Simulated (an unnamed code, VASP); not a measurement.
## Cross-check of C (undercooled, nearly rigid carbon at 4800 K) between VASP and the unnamed code

Aim: how closely do two programs agree when they are given the same cell, functional and k mesh? Of the first pair: The structure shown is the start of the unnamed-code relaxation below; VASP solves that cell, so the two are compared at the walk's first step.

Main program and level: unnamed code; plane waves, with VASP 6.6.1 beside it; PBE.

### Step 1. The structure

The cell holds 160 atoms: 160 C. Its edges and angles: a = 12.112 Å, b = 12.112 Å, c = 12.112 Å, α = 90.0°, β = 90.0°, γ = 90.0°. As first built, before any earlier steps moved the atoms or strained the cell (in the runner's words): 160 atoms (160 C) placed at random at 1.8 g/cm^3, melted at 5500 K for 10 ps at fixed volume with the LCBOP (Los and Fasolino, Phys. Rev. B 68, 024107 (2003)). Snapshot at the end of a hold of 5 ps at 4800 K and fixed volume.

### Step 2. The unnamed code: relaxation, PBE

The unnamed code runs on its default PAW (the set named soft_2) files.

The two programs are compared at the cell with which this relaxation starts, whose forces are those of its first step.

File input.yaml:

```yaml
crystal:
  lattice:
    - [12.1119, 0.0, 0.0]
    - [0.0, 12.1119, 0.0]
    - [0.0, 0.0, 12.1119]
  atoms:
    - { symbol: C, position: [0.66216, 0.90769, 0.44733] }
    - { symbol: C, position: [0.84477, 0.67444, 0.82657] }
    - { symbol: C, position: [0.41799, 0.32402, 0.02276] }
    - { symbol: C, position: [0.16798, 0.26306, 0.40866] }
    - { symbol: C, position: [0.94095, 0.76162, 0.17236] }
    - { symbol: C, position: [0.76863, 0.05854, 0.54924] }
    - { symbol: C, position: [0.85538, 0.12709, 0.28226] }
    - { symbol: C, position: [0.50879, 0.41389, 0.68543] }
    - { symbol: C, position: [0.81343, 0.17356, 0.86636] }
    - { symbol: C, position: [0.07187, 0.32848, 0.26456] }
    - { symbol: C, position: [0.76629, 0.77109, 0.82799] }
    - { symbol: C, position: [0.7851, 0.92926, 0.28142] }
    - { symbol: C, position: [0.0452, 0.24659, 0.89547] }
    - { symbol: C, position: [0.23593, 0.99515, 0.51288] }
    - { symbol: C, position: [0.1992, 0.56142, 0.22644] }
    - { symbol: C, position: [0.57772, 0.13899, 0.16578] }
    - { symbol: C, position: [0.26362, 0.53731, 0.94062] }
    - { symbol: C, position: [0.27537, 0.30955, 0.90077] }
    - { symbol: C, position: [0.36373, 0.05972, 0.02403] }
    - { symbol: C, position: [0.28972, 0.99796, 0.83056] }
    - { symbol: C, position: [0.13541, 0.58853, 0.5587] }
    - { symbol: C, position: [0.07563, 0.36226, 0.37948] }
    - { symbol: C, position: [0.94644, 0.59341, 0.5414] }
    - { symbol: C, position: [0.07037, 0.80062, 0.35549] }
    - { symbol: C, position: [0.81742, 0.84371, 0.05137] }
    - { symbol: C, position: [0.99112, 0.37252, 0.91506] }
    - { symbol: C, position: [0.23079, 0.27769, 0.51178] }
    - { symbol: C, position: [0.53064, 0.9373, 0.9945] }
    - { symbol: C, position: [0.82102, 0.22611, 0.66236] }
    - { symbol: C, position: [0.4358, 0.96677, 0.04586] }
[... 124 atom lines left out ...]
    - { symbol: C, position: [0.59145, 0.4366, 0.95736] }
    - { symbol: C, position: [0.28139, 0.85202, 0.36153] }
    - { symbol: C, position: [0.18131, 0.24075, 0.86805] }
    - { symbol: C, position: [0.68055, 0.77306, 0.90882] }
    - { symbol: C, position: [0.51595, 0.80821, 0.66395] }
    - { symbol: C, position: [0.66785, 0.57015, 0.71215] }
kpoints:
  mp_grid: { grid: [1, 1, 1] }
hamiltonian:
  xc: pbe
scf:
  occupations: { method: fermi_dirac, width: 0.025 }
output:
  forces: true
relax:
  f_tol: 0.05
  max_steps: 120
```

Command:

```bash
> dft run input.yaml --threads 4 --pin off --max-ram 8192MiB --backend cpu --events-out ev --progress --plain --runs-dir out
```

Numbers of over 12 decimals in the logs are rounded to 6 here.

What it wrote:

```text
Engine: dft, aarch64-unknown-linux-gnu
Pseudopotentials: kind: paw
Pseudopotential: C, paw, valence charge 4, recommended cutoff 420 eV (normal), C.paw
Functional definition: PBE
  parameter kappa = 0.804
  parameter beta = 0.066725
  exchange = pbe_x(kappa = kappa, mu = beta*pi^2/3)
  correlation = pbe_c(beta = beta)
Crystal: 160 atoms, lattice volume = 1776.793 Å³
Basis set: ecut = 420 eV, 34697 PW (Γ), exchange–correlation on 162×162×162 points (8 copies of the dense FFT grid, shifted against one another)
Bands: 480, of which v1, the nominal top of the filled ones, is band 320 counted from 1 (319 counted from 0)
Symmetry: 1 space group operations
Space group: P1 (ITA 1), of the structure as read, at distance tolerance 1.2e-4 Å
k-points: 1
Non-local potential: C, projectors of the file, l = 0: 2, l = 1: 2, l = 2: 1
PAW form: soft (Blöchl's): semilocal exchange-correlation on the pseudo side does not see the compensation charge
PAW one-centre angular grid: C, 110 points (default); XC on 64 Gauss nodes
Initial density: superposition of atomic densities (neutral atoms: chi_scale 0, normalization atom), corrected by the library's trained network
Initial wavefunctions: pseudopotential atomic-orbital guess
Functional: x = pbe(κ = 0.804, μ = 0.219515), c = pbe(β = 0.066725)
SCF iter   1: F=—  HF=-39898.115633 eV  |F-HF|=—  |Δ(HF+E_count)|=         —  Δρ=1.69e-2  dr2=9.78e0  ethr=1.77e-3  ⟨swp⟩=6.0  Hψ=2090  notcnv=0  defer=79
preconditioner: auto → LDOS  [metal: Δε(μ)=0.047 eV  Ē_g=12.307 eV  σ=0.025 eV  W_gap=0.44  n_scr=364 (ndim 8)  ℏωp=22.3 eV  f_vac=0.126  D(μ)=49.60/eV (n_scr^D=340)  β→1.0]
SCF iter   2: F=—  HF=-39897.179846 eV  |F-HF|=—  |Δ(HF+E_count)|=   9.36e-1  Δρ=7.77e-3  dr2=1.53e0  ethr=1.53e-3  ⟨swp⟩=3.0  Hψ=807  notcnv=0  defer=136
SCF iter   3: F=—  HF=-39897.001905 eV  |F-HF|=—  |Δ(HF+E_count)|=   1.78e-1  Δρ=3.65e-3  dr2=4.65e-1  ethr=2.38e-4  ⟨swp⟩=2.0  Hψ=681  notcnv=0  defer=136
SCF iter   4: F=—  HF=-39896.953943 eV  |F-HF|=—  |Δ(HF+E_count)|=   4.80e-2  Δρ=1.58e-3  dr2=8.87e-2  ethr=7.26e-5  ⟨swp⟩=2.0  Hψ=681  notcnv=0  defer=136
SCF iter   5: F=—  HF=-39896.943991 eV  |F-HF|=—  |Δ(HF+E_count)|=   9.95e-3  Δρ=6.54e-4  dr2=1.34e-2  ethr=1.39e-5  ⟨swp⟩=2.0  Hψ=657  notcnv=0  defer=136
SCF iter   6: F=—  HF=-39896.946361 eV  |F-HF|=—  |Δ(HF+E_count)|=   2.37e-3  Δρ=2.89e-4  dr2=2.49e-3  ethr=2.10e-6  ⟨swp⟩=2.0  Hψ=481  notcnv=0  defer=136
SCF iter   7: F=—  HF=-39896.946177 eV  |F-HF|=—  |Δ(HF+E_count)|=   1.85e-4  Δρ=1.31e-4  dr2=4.73e-4  ethr=3.89e-7  ⟨swp⟩=2.0  Hψ=658  notcnv=0  defer=136
SCF iter   8: F=—  HF=-39896.946142 eV  |F-HF|=—  |Δ(HF+E_count)|=   3.41e-5  Δρ=5.98e-5  dr2=1.09e-4  ethr=7.39e-8  ⟨swp⟩=2.0  Hψ=447  notcnv=0  defer=136
SCF iter   9: F=-39896.946115 eV  HF=-39896.946136 eV  |F-HF|=2.07e-5  |Δ(HF+E_count)|=   6.51e-6  Δρ=2.93e-5  dr2=2.63e-5  ethr=9.77e-9  ⟨swp⟩=2.0  Hψ=1182  notcnv=0
SCF 1 converged in 9 iterations: F = -39896.946115 eV  dr2 = 2.63e-5
  greatest PAW one-centre occupation: 0.722 electrons in one spin orbital (limit 2), on the C atom at site 27 (counted from 0), in its partial waves of l = 0
relax step   1: F+E_penalty+E_count = -39896.94611516 eV  Δ(F+E_penalty+E_count) = +0.000e0 eV  max|allowed force component| = 1.645e1 eV/Å  Δτ_max = 0.0000 Å  (9 SCF iters, dr2 threshold 6.25e-5 eV, accepted)
Initial density: handed on by an earlier stage of this run
Initial wavefunctions: those handed on with the density
iter 1 solved again at ethr=2.07e-3 eV; its pass at ethr=3.10e-3 eV (dr2=1.33e1 eV) is discarded
SCF iter   1: F=—  HF=-39947.294564 eV  |F-HF|=—  |Δ(HF+E_count)|=         —  Δρ=2.74e-2  dr2=1.32e1  ethr=2.07e-3  ⟨swp⟩=1.0  Hψ=1908  notcnv=0  defer=139
preconditioner: auto → LDOS  [metal: Δε(μ)=0.027 eV  Ē_g=12.717 eV  σ=0.025 eV  W_gap=0.26  n_scr=364 (ndim 8)  ℏωp=22.3 eV  f_vac=0.128  D(μ)=51.34/eV (n_scr^D=364)  β→1.0]
SCF iter   2: F=—  HF=-39945.333303 eV  |F-HF|=—  |Δ(HF+E_count)|=    1.96e0  Δρ=1.29e-2  dr2=3.75e0  ethr=2.06e-3  ⟨swp⟩=3.0  Hψ=675  notcnv=0  defer=139
SCF iter   3: F=—  HF=-39944.435494 eV  |F-HF|=—  |Δ(HF+E_count)|=   8.98e-1  Δρ=3.30e-3  dr2=3.10e-1  ethr=5.85e-4  ⟨swp⟩=3.0  Hψ=651  notcnv=0  defer=139
SCF iter   4: F=—  HF=-39944.395824 eV  |F-HF|=—  |Δ(HF+E_count)|=   3.97e-2  Δρ=1.32e-3  dr2=5.83e-2  ethr=4.84e-5  ⟨swp⟩=2.0  Hψ=867  notcnv=0  defer=139
SCF iter   5: F=—  HF=-39944.394916 eV  |F-HF|=—  |Δ(HF+E_count)|=   9.08e-4  Δρ=6.97e-4  dr2=1.62e-2  ethr=9.11e-6  ⟨swp⟩=3.0  Hψ=660  notcnv=0  defer=139
SCF iter   6: F=—  HF=-39944.393700 eV  |F-HF|=—  |Δ(HF+E_count)|=   1.22e-3  Δρ=3.77e-4  dr2=4.52e-3  ethr=2.53e-6  ⟨swp⟩=2.0  Hψ=435  notcnv=0  defer=139
SCF iter   7: F=—  HF=-39944.393314 eV  |F-HF|=—  |Δ(HF+E_count)|=   3.86e-4  Δρ=1.93e-4  dr2=1.22e-3  ethr=7.06e-7  ⟨swp⟩=2.0  Hψ=618  notcnv=0  defer=139
[...]
- { symbol: C, position: [0.448124, 0.589765, 0.194069] }
    - { symbol: C, position: [0.228012, 0.092274, 0.560402] }
    - { symbol: C, position: [0.361368, 0.719971, 0.053189] }
    - { symbol: C, position: [0.489072, 0.389139, 0.084785] }
    - { symbol: C, position: [0.729110, 0.857844, 0.227115] }
    - { symbol: C, position: [0.027386, 0.643165, 0.516829] }
    - { symbol: C, position: [0.050848, 0.839907, 0.532004] }
    - { symbol: C, position: [0.117212, 0.355809, 0.154666] }
    - { symbol: C, position: [0.166220, 0.454238, 0.109153] }
    - { symbol: C, position: [0.754986, 0.735351, 0.207115] }
    - { symbol: C, position: [0.784275, 0.760991, 0.583338] }
    - { symbol: C, position: [0.531423, 0.408992, 0.208866] }
    - { symbol: C, position: [0.189676, 0.796179, 0.292299] }
    - { symbol: C, position: [0.862567, 0.748729, 0.128609] }
    - { symbol: C, position: [-0.011995, 0.419503, 0.429897] }
    - { symbol: C, position: [0.040650, 0.021561, 0.642526] }
    - { symbol: C, position: [0.387020, 0.889987, 0.266167] }
    - { symbol: C, position: [0.184199, 0.395283, 0.571805] }
    - { symbol: C, position: [0.078724, 0.745618, 0.111538] }
    - { symbol: C, position: [0.637851, 0.891202, 0.052019] }
    - { symbol: C, position: [0.291358, 0.825920, 0.088561] }
    - { symbol: C, position: [0.613937, 0.589500, 0.845092] }
    - { symbol: C, position: [0.234398, 0.900106, -0.00430097] }
    - { symbol: C, position: [0.488046, 0.743142, 0.884307] }
[...]
- { symbol: C, position: [0.539884, 0.513461, 0.907211] }
    - { symbol: C, position: [0.300881, 0.999752, 0.952844] }
    - { symbol: C, position: [0.529632, 0.459900, 1.005305] }
    - { symbol: C, position: [0.283109748195, 0.862093, 0.331310] }
    - { symbol: C, position: [0.163011, 0.227078, 0.833665] }
    - { symbol: C, position: [0.709980, 0.768869, 0.893591] }
    - { symbol: C, position: [0.467898, 0.765172, 0.687952] }
    - { symbol: C, position: [0.662829, 0.570979, 0.732859] }
```

Elapsed: 7.8 min, on 4 threads of Arm Neoverse V2, shared host; peak memory 2.4 GiB.

Reading the cycles: dr2 is the Hartree energy of the density residual (eV), the measure of convergence; HF is the Harris–Foulkes estimate of the energy, which meets the free energy F at convergence.

### Step 3. VASP: single point, PBE, start cell, pair 1

The same cell, functional, mesh and smearing now go to VASP, with its own data sets.

Lines of VASP's logs that name or quote its potential files are left out.

File INCAR:

```
SYSTEM = C
PREC = Accurate
ENCUT = 520
EDIFF = 1E-06
NELM = 120
ISMEAR = -1
SIGMA = 0.025
LREAL = Auto
ALGO = Normal
GGA = PE
NBANDS = 432
LORBIT = 11
LWAVE = .FALSE.
LCHARG = .FALSE.
ISIF = 2
LASPH = .TRUE.
GGA_COMPAT = .FALSE.
EFERMI = MIDGAP
```

File POSCAR:

```
C
1.0
   12.1119000000      0.0000000000      0.0000000000
    0.0000000000     12.1119000000      0.0000000000
    0.0000000000      0.0000000000     12.1119000000
C
160
Direct
    0.6621587034      0.9076940860      0.4473286602
    0.8447724965      0.6744441417      0.8265672603
    0.4179938738      0.3240201785      0.0227627375
    0.1679835534      0.2630635986      0.4086559499
    0.9409506353      0.7616228668      0.1723594151
    0.7686325019      0.0585374714      0.5492367011
    0.8553818971      0.1270898868      0.2822595959
    0.5087888771      0.4138904714      0.6854333342
    0.8134314187      0.1735565848      0.8663628332
    0.0718714653      0.3284786037      0.2645579967
    0.7662877005      0.7710928921      0.8279873513
    0.7851039061      0.9292596537      0.2814174490
    0.0452034776      0.2465921945      0.8954664421
    0.2359332557      0.9951535267      0.5128840232
    0.1992007860      0.5614230633      0.2264384613
    0.5777210842      0.1389872770      0.1657791098
    0.2636167736      0.5373062856      0.9406203816
    0.2753738059      0.3095468093      0.9007670143
    0.3637331880      0.0597181285      0.0240259579
    0.2897233299      0.9979606833      0.8305633303
    0.1354122805      0.5885286371      0.5586984701
    0.0756281013      0.3622635590      0.3794780340
    0.9464411034      0.5934081358      0.5414014316
    0.0703688108      0.8006175745      0.3554933578
    0.8174192323      0.8437074282      0.0513709657
    0.9911161750      0.3725179369      0.9150587439
    0.2307895541      0.2776938383      0.5117776732
    0.5306434168      0.9373013317      0.9945012756
    0.8210189978      0.2261082076      0.6623568557
    0.4358028055      0.9667682197      0.0458639850
[... 124 atom lines left out ...]
    0.5914513825      0.4366036708      0.9573559887
    0.2813926799      0.8520215656      0.3615287445
    0.1813092909      0.2407467037      0.8680471272
    0.6805538355      0.7730579017      0.9088169486
    0.5159471264      0.8082134100      0.6639503298
    0.6678473237      0.5701500178      0.7121508599
```

File KPOINTS:

```
Automatic mesh
0
Gamma
1 1 1
0 0 0
```

PAW data sets: C (PBE family, release 64).

Command:

```bash
> export OMP_NUM_THREADS=3
> mpirun -np 1 vasp_gam
```

What it wrote:

```text
[banner, memory and clock lines left out]
running    1 mpi-ranks, on    1 nodes
[...]
Offloading initialized ...    1 GPUs detected
[...]
LDA part: xc-table for (Slater+PW92), standard interpolation
 POSCAR, INCAR and KPOINTS ok, starting setup
[...]
entering main loop
       N       E                     dE             d eps       ncg     rms          rms(c)
DAV:   1     0.450141246676E+04    0.45014E+04   -0.35536E+05   864   0.143E+03
DAV:   2    -0.811123020779E+03   -0.53125E+04   -0.50292E+04  1120   0.324E+02
DAV:   3    -0.127440829816E+04   -0.46329E+03   -0.44330E+03  1032   0.943E+01
DAV:   4    -0.129252788491E+04   -0.18120E+02   -0.17869E+02  1128   0.191E+01
[...]
DAV:  20    -0.122279604400E+04   -0.10280E-05   -0.29532E-05   952   0.100E-02    0.124E-02
DAV:  21    -0.122279604441E+04   -0.40434E-06   -0.11394E-05   896   0.606E-03    0.754E-03
DAV:  22    -0.122279604380E+04    0.60478E-06   -0.42552E-06   816   0.381E-03
   1 F= -.12227960E+04 E0= -.12227370E+04  d E =-.118122E+00
```

Parts of OUTCAR (step 3):

```text
  FREE ENERGIE OF THE ION-ELECTRON SYSTEM (eV)
  ---------------------------------------------------
  free  energy   TOTEN  =     -1222.7960438026 eV

  energy  without entropy=    -1222.6779220827  energy(sigma->0) =    -1222.73698294
```

The run ends at a pressure of -11.44 GPa, with forces up to 18 eV/Å.

### Step 4. Side by side

Known differences besides the potentials themselves: the cutoff is 420 eV in the unnamed code and 520 eV in VASP (PREC = Accurate, projectors in real space). Total energies have different zeros and are not compared.

Forces on 10 of the 160 atoms, those with the largest forces and the largest differences (eV/Å; atoms numbered as in POSCAR):

| atom | unnamed code x, y, z | VASP x, y, z |
| --- | --- | --- |
| C6 | -3.602, -13.821, -1.083 | -3.634, -13.861, -1.091 |
| C21 | 12.710, -3.243, 0.551 | 12.776, -3.283, 0.572 |
| C43 | -13.051, -2.134, -1.383 | -13.092, -2.146, -1.402 |
| C59 | -8.524, 3.682, -3.399 | -8.564, 3.749, -3.419 |
| C65 | -1.877, -8.323, -9.471 | -1.867, -8.338, -9.487 |
| C78 | -1.248, 3.047, -9.350 | -1.253, 3.107, -9.425 |
| C79 | 8.030, 12.807, -0.039 | 8.074, 12.863, -0.025 |
| C99 | -4.590, 16.450, 3.951 | -4.607, 16.499, 3.937 |
| C118 | 1.417, -4.183, 5.250 | 1.421, -4.226, 5.329 |
| C148 | 6.424, 7.482, -8.354 | 6.428, 7.490, -8.377 |

The forces differ by 22 meV/Å r.m.s., which is 0.7 % of the r.m.s. force of 3.247 eV/Å (both taken over all components).

### Step 5. The unnamed code: relaxation, PBE

This run makes the geometry at which the two programs are then compared.

The structure compared here is the end of the unnamed-code relaxation.

This is the run of step 2 again, met here at its other cell.

### Step 6. VASP: single point, PBE, relaxed atoms in a fixed cell, pair 2

The same cell, functional, mesh and smearing now go to VASP, with its own data sets.

INCAR is that of step 3.

File POSCAR:

```
C
1.0
   12.1119000000      0.0000000000      0.0000000000
    0.0000000000     12.1119000000      0.0000000000
    0.0000000000      0.0000000000     12.1119000000
C
160
Direct
    0.6371400000      0.8983100000      0.4864200000
    0.8576400000      0.6334300000      0.8062200000
    0.4054800000      0.2999600000      0.0315400000
    0.1537400000      0.2922400000      0.4033100000
    0.9800800000      0.7470200000      0.1687300000
    0.7798000000      0.0257000000      0.5569300000
    0.8974000000      0.1109300000      0.2449900000
    0.5054800000      0.4288400000      0.6838400000
    0.8317500000      0.1714100000      0.8604600000
    0.0243800000      0.3439700000      0.2392000000
    0.8183800000      0.7479700000      0.8333200000
    0.8299000000      0.9095700000      0.2677000000
    0.0386400000      0.2459200000      0.8539300000
    0.2491300000      0.0048300000      0.4915200000
    0.1788700000      0.5506800000      0.1650400000
    0.5813200000      0.1429300000      0.1817600000
    0.2422200000      0.5468300000      0.9456400000
    0.2697700000      0.2933800000      0.8741200000
    0.3859200000      0.0721900000      0.0236900000
    0.3259300000      0.9990500000      0.8370700000
    0.1337700000      0.6063100000      0.5658200000
    0.0524900000      0.3580400000      0.3630400000
    0.9185800000      0.5872900000      0.5379700000
    0.0914500000      0.7694000000      0.3486700000
    0.8395300000      0.8200000000      0.0417600000
    0.0017800000      0.3621000000      0.8509100000
    0.2017900000      0.2996900000      0.5103000000
    0.5442400000      0.9520700000      0.0039900000
    0.8132200000      0.2217700000      0.6419000000
    0.4478800000      0.9709700000      0.0641400000
[... 124 atom lines left out ...]
    0.5296300000      0.4599000000      0.0053000000
    0.2831100000      0.8620900000      0.3313100000
    0.1630100000      0.2270800000      0.8336600000
    0.7099800000      0.7688700000      0.8935900000
    0.4679000000      0.7651700000      0.6879500000
    0.6628300000      0.5709800000      0.7328600000
```

KPOINTS is that of step 3.

What it wrote:

```text
[... set-up lines as in an earlier step ...]
 entering main loop
       N       E                     dE             d eps       ncg     rms          rms(c)
DAV:   1     0.458986109514E+04    0.45899E+04   -0.35809E+05   864   0.143E+03
DAV:   2    -0.922835464953E+03   -0.55127E+04   -0.52130E+04  1104   0.329E+02
DAV:   3    -0.138584065180E+04   -0.46301E+03   -0.44855E+03  1024   0.954E+01
DAV:   4    -0.140203202954E+04   -0.16191E+02   -0.16041E+02  1104   0.187E+01
[...]
DAV:  19    -0.132432484680E+04    0.56090E-05   -0.58339E-06   904   0.438E-03    0.394E-03
DAV:  20    -0.132432484539E+04    0.14016E-05   -0.16705E-06   672   0.240E-03    0.213E-03
DAV:  21    -0.132432484547E+04   -0.76452E-07   -0.76682E-07   616   0.153E-03
   1 F= -.13243248E+04 E0= -.13243212E+04  d E =-.724364E-02
```

Hardware: 1 × NVIDIA H100 80GB HBM3 (shared with other runs) with 1 MPI rank × 3 threads of AMD EPYC 7R13 (Zen 3), shared host.

Parts of OUTCAR (step 6):

```text
  FREE ENERGIE OF THE ION-ELECTRON SYSTEM (eV)
  ---------------------------------------------------
  free  energy   TOTEN  =     -1324.3248454700 eV

  energy  without entropy=    -1324.3176018290  energy(sigma->0) =    -1324.32122365
```

The run ends at a pressure of -9.64 GPa, with forces up to 0.079 eV/Å.

### Step 7. Comparison

Both answers:

| quantity | unnamed code | VASP | difference |
| --- | --- | --- | --- |
| gap on the k mesh (eV) | 0.229 | 0.229 | 0.000 |

The largest component of a force difference here is 68 meV/Å. A gap on the mesh is an upper bound, since the band edges may lie between its points.

### Step 8. What came out

| Property | Result |
| --- | --- |
| r.m.s. force difference (single point, PBE, start cell, pair 1) | 0.69 % of the r.m.s. force |
| r.m.s. force difference (single point, PBE, relaxed atoms in a fixed cell, pair 2) | 16 meV/Å |

**Reading.** The r.m.s. force difference is 16 meV/Å (single point, PBE, relaxed atoms in a fixed cell, pair 2), beyond the 12 meV/Å picked in this series as the mark of a large difference. What causes the difference of the single point, PBE, relaxed atoms in a fixed cell, pair 2 pair stays open here. Such differences can come from data sets, numerical settings and the points named under the comparisons, not from the functional's error against experiment.

[Lines on the potential files, build, host, timing and source positions are cut from VASP's logs without a mark.]

[Logs are printed without paths, hosts, clocks, repeated set-up lines and the standing remarks that a program may print on its own settings, such as how far it seeks lower states.]

[Hosts, paths, dates, database ids (printed as entryN), source tags and the programs' standing remarks are cut or masked in the printed files.]

[VASP runs that did not converge can be left out without a line of their own.]
